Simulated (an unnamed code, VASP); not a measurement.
# Cross-check of MoS2 between VASP and the unnamed code, part 2 of 2

One calculation is typed for both programs; each brings its own data sets. How far apart do they land? Of the first pair: The structure shown is the start of the unnamed-code relaxation below; VASP solves that cell, so the two are compared at the walk's first step.

VASP 6.6.1 and the unnamed code.

So far: Set-up; the unnamed code: relaxation, PBE; VASP: single point, PBE, start cell, pair 1.

### Step 3. VASP: single point, PBE, start cell, pair 1 (continued)

Level of this step: PBE, no spin polarisation; plane waves and PAW (Mo_sv, S) (VASP).

Numbers of over 12 decimals in the logs are rounded to 6 here.

From OUTCAR (step 3):

```text
ion  position               nearest neighbor table
   1  0.000  0.000  0.320-   2 2.36   3 2.36   2 2.36   3 2.36   2 2.36   3 2.36
   2  0.333  0.667  0.268-   1 2.36   1 2.36   1 2.36
   3  0.333  0.667  0.371-   1 2.36   1 2.36   1 2.36

  LATTYP: Found a hexagonal cell.
 ALAT       =     3.1184520000
 C/A-ratio  =     9.5974002486

 Subroutine GETGRP returns: Found 12 space group operations
 (whereof  6 operations were pure point group operations)

The static configuration has the point symmetry C_3v.
 The point group associated with its full space group is D_3h.

 Found     14 irreducible k-points:

   k-points           NKPTS =     14   k-points in BZ     NKDIM =     14   number of bands    NBANDS=     19

   dimension x,y,z NGX =    20 NGY =   20 NGZ =  196
   dimension x,y,z NGXF=    40 NGYF=   40 NGZF=  392

   ENCUT  =  400.0 eV  29.40 Ry    5.42 a.u.   5.09  5.09 48.81*2*pi/ulx,y,z

   NELECT =      26.0000    total number of electrons

 k-points in reciprocal lattice and weights: Automatic mesh
   0.00000000  0.00000000  0.00000000       0.010
   0.10000000  0.00000000  0.00000000       0.060
   0.20000000  0.00000000  0.00000000       0.060
   0.30000000 -0.00000000  0.00000000       0.060
   0.40000000 -0.00000000  0.00000000       0.060
   0.50000000 -0.00000000  0.00000000       0.030
   0.10000000  0.10000000  0.00000000       0.060
   0.20000000  0.10000000  0.00000000       0.120
   0.30000000  0.10000000  0.00000000       0.120
[...]
0.40000000  0.20000000  0.00000000       0.060
   0.30000000  0.30000000  0.00000000       0.060

 dipolmoment           0.000000      0.000000      0.000001 electrons x Angstroem

 average (electrostatic) potential at core
       1 -84.6651       2 -94.5067       3 -94.5067

 E-fermi :  -2.2656

 k-point     1 :       0.0000    0.0000    0.0000
  band No.  band energies     occupation
    ...
      9      -5.9778      2.00000
     10      -5.0565      2.00000
     11      -4.7690      2.00000
     12      -4.7690      2.00000
     13      -3.2435      2.00000
     14      -0.2430      0.00000
     15      -0.2430      0.00000
     16       0.0882      0.00000
     17       0.0883      0.00000
     18       2.2365      0.00000
    ...

 k-point     2 :       0.1000    0.0000    0.0000
  band No.  band energies     occupation
    ...
      9      -5.8073      2.00000
     10      -5.7358      2.00000
     11      -5.0161      2.00000
     12      -4.3335      2.00000
     13      -3.3156      2.00000
     14      -0.4152      0.00000
     15      -0.3399      0.00000
     16      -0.0959      0.00000
     17       0.0367      0.00000
     18       2.4785      0.00000
    ...

 k-point     3 :       0.2000    0.0000    0.0000
  band No.  band energies     occupation
    ...
      9      -6.5757      2.00000
     10      -5.5475      2.00000
     11      -5.3474      2.00000
     12      -4.3512      2.00000
     13      -3.6898      2.00000
     14      -0.8580      0.00000
     15      -0.4759      0.00000
     16      -0.3248      0.00000
     17       0.6133      0.00000
     18       3.0593      0.00000
    ...

  Total        3.0151084      3.0151069      3.1222070      0.0000000      0.0000000      0.0000000
  in kB       19.1651485     19.1651392     19.8459071      0.0000000      0.0000000      0.0000000
  external PRESSURE =      19.3920649 kB  Pullay stress =       0.0000000 kB

  energy-cutoff  :      400.00
  volume of cell :      252.06
      direct lattice vectors                 reciprocal lattice vectors
     3.118452000  0.000000000  0.000000000     0.320671923  0.185140066  0.000000000
    -1.559226000  2.700658000  0.000000000     0.000000000  0.370280132  0.000000000
     0.000000000  0.000000000 29.929032000     0.000000000  0.000000000  0.033412374

 POSITION                                       TOTAL-FORCE (eV/Angst)
 -----------------------------------------------------------------------------------
      0.00000      0.00000      9.56250        -0.000000      0.000000     -0.000000
     -0.00000      1.80044      8.03024         0.000000     -0.000000     -1.059952
     -0.00000      1.80044     11.09476         0.000000      0.000000      1.059952
 -----------------------------------------------------------------------------------
    total drift:                               -0.000000     -0.000328      0.000031

  FREE ENERGIE OF THE ION-ELECTRON SYSTEM (eV)
  ---------------------------------------------------
  free  energy   TOTEN  =       -21.7544492843 eV

  energy  without entropy=      -21.7544492839  energy(sigma->0) =      -21.75444928

 vacuum level on the upper side and lower side of the slab         2.698         2.698

 total charge
# of ion       s       p       d       tot
------------------------------------------
    1        2.307   6.248   4.039  12.594
    2        1.364   2.367   0.000   3.731
    3        1.364   2.367   0.000   3.731
--------------------------------------------------
tot          5.035  10.983   4.039  20.057

[... 3 further parts left out ...]
```

This run has no spin polarisation, so a moment on Mo, if there is one, isn't seen.

### Step 4. Comparison

Known differences besides the potentials themselves: the unnamed code cuts the interaction across the vacuum, VASP repeats the sheet with a dipole correction (LDIPOL); the cutoff is 420 eV in the unnamed code and 400 eV in VASP. Total energies have different zeros and are not compared.

Forces (eV/Å; atoms numbered as in POSCAR):

```tsv
atom	unnamed code x, y, z	VASP x, y, z
Mo1	0.000, 0.000, 0.000	0.000, 0.000, 0.000
S2	0.000, 0.000, -1.074	0.000, 0.000, -1.060
S3	0.000, 0.000, 1.074	0.000, 0.000, 1.060
```

The forces differ by 6.7 meV/Å r.m.s., which is 1.3 % of the r.m.s. force of 0.500 eV/Å (both taken over all components). Where the cell holds vacuum, a pressure given here is an average over it and none of the material.

### Step 5. The unnamed code: relaxation, PBE

This run makes the geometry at which the two programs are then compared.

The structure compared here is the end of the unnamed-code relaxation.

This is the run of step 2 again, met here at its other cell.

### Step 6. VASP: single point, PBE, relaxed cell, pair 2

The same cell, functional, mesh and smearing now go to VASP, with its own data sets.

Contents of INCAR:

```
SYSTEM = MoS2
PREC = Accurate
ENCUT = 400
EDIFF = 1E-06
NELM = 120
ISMEAR = -1
SIGMA = 0.05
LREAL = .FALSE.
ALGO = Normal
GGA = PE
NBANDS = 19
LASPH = .TRUE.
LORBIT = 11
LWAVE = .FALSE.
LCHARG = .FALSE.
ISIF = 2
LDIPOL = .TRUE.
IDIPOL = 3
DIPOL = 0.5 0.5 0.32
LVHAR = .TRUE.
GGA_COMPAT = .FALSE.
EFERMI = MIDGAP
NELMDL = -8
KPAR = 2
```

Contents of POSCAR:

```
MoS2
1.0
    3.1846816008      0.0000000029      0.0000000000
   -1.5923408029      2.7580151678      0.0000000000
    0.0000000000      0.0000000000     29.9290323550
Mo S
1 2
Direct
    0.0000000000      0.0000000000      0.3195058192
    0.3333333333      0.6666666667      0.2672968614
    0.3333333333      0.6666666667      0.3717147770
```

Contents of KPOINTS:

```
Automatic mesh
0
Gamma
10 10 1
0 0 0
```

Potentials, in the order of the species: Mo_sv and S (PBE family, release 64).

Started as:

```sh
mpirun -np 2 vasp_std
```

The program printed:

```text
[... set-up lines as in an earlier step ...]
 entering main loop
       N       E                     dE             d eps       ncg     rms          rms(c)
DAV:   1     0.133921432419E+03    0.13392E+03   -0.11746E+04   756   0.838E+02
DAV:   2    -0.115520743065E+02   -0.14547E+03   -0.14073E+03   759   0.198E+02
DAV:   3    -0.232424660823E+02   -0.11690E+02   -0.11644E+02   759   0.528E+01
DAV:   4    -0.233737489785E+02   -0.13128E+00   -0.13089E+00   720   0.630E+00
[...]
DAV:  24    -0.218494682612E+02   -0.46082E-05   -0.14446E-07   484   0.100E-03    0.552E-04
DAV:  25    -0.218494693638E+02   -0.11025E-05   -0.14956E-08   380   0.628E-04    0.109E-04
DAV:  26    -0.218494700968E+02   -0.73302E-06   -0.11366E-08   360   0.347E-04
   1 F= -.21849470E+02 E0= -.21849470E+02  d E =-.239149E-08
```

Hardware: 2 MPI ranks of Intel Xeon Platinum 8488C (Sapphire Rapids), shared host.

From OUTCAR (step 6):

```text
  Total       -0.1245906     -0.1245906     -0.1424968     -0.0000000      0.0000000      0.0000000
  in kB       -0.7593472     -0.7593472     -0.8684813     -0.0000000      0.0000000      0.0000000
  external PRESSURE =      -0.7957252 kB  Pullay stress =       0.0000000 kB

 POSITION                                       TOTAL-FORCE (eV/Angst)
 -----------------------------------------------------------------------------------
      0.00000      0.00000      9.56250         0.000000     -0.000000      0.000000
     -0.00000      1.83868      7.99994        -0.000000      0.000000      0.006126
     -0.00000      1.83868     11.12506         0.000000      0.000000     -0.006126
 -----------------------------------------------------------------------------------
    total drift:                                0.000000     -0.000000      0.000035

  FREE ENERGIE OF THE ION-ELECTRON SYSTEM (eV)
  ---------------------------------------------------
  free  energy   TOTEN  =       -21.8494700968 eV

  energy  without entropy=      -21.8494700944  energy(sigma->0) =      -21.84947010

[... 1 part as in an earlier step ...]

[... 2 further parts left out ...]
[key lines of the parts left out:]
E-fermi :  -2.4412
```

### Step 7. Differences

Compared:

```tsv
quantity	unnamed code	VASP	difference
gap on the k mesh (eV)	1.793	1.805	-0.012
```

The largest component of a force difference here is 8 meV/Å. A gap on the mesh is an upper bound, since the band edges may lie between its points. Where the cell holds vacuum, a pressure given here is an average over it and none of the material.

### Step 8. Results

```
r.m.s. force difference (single point, PBE, start cell, pair 1)           : 1.3 % of the r.m.s. force
difference in gap on the k mesh (single point, PBE, relaxed cell, pair 2) : -0.012 eV
```

In words: The r.m.s. force difference is 1.3 % of the r.m.s. force (single point, PBE, start cell, pair 1), within the 3 % picked in this series as the mark of a large difference. How closely two codes agree says nothing of how well the functional describes the real material.

[Lines on the potential files, build, host, timing and source positions are cut from VASP's logs without a mark.]

[Logs are printed without paths, hosts, clocks, repeated set-up lines and the standing remarks that a program may print on its own settings, such as how far it seeks lower states.]

[Hosts, paths, dates, database ids (printed as entryN), source tags and the programs' standing remarks are cut or masked in the printed files.]

[VASP runs that did not converge can be left out without a line of their own.]
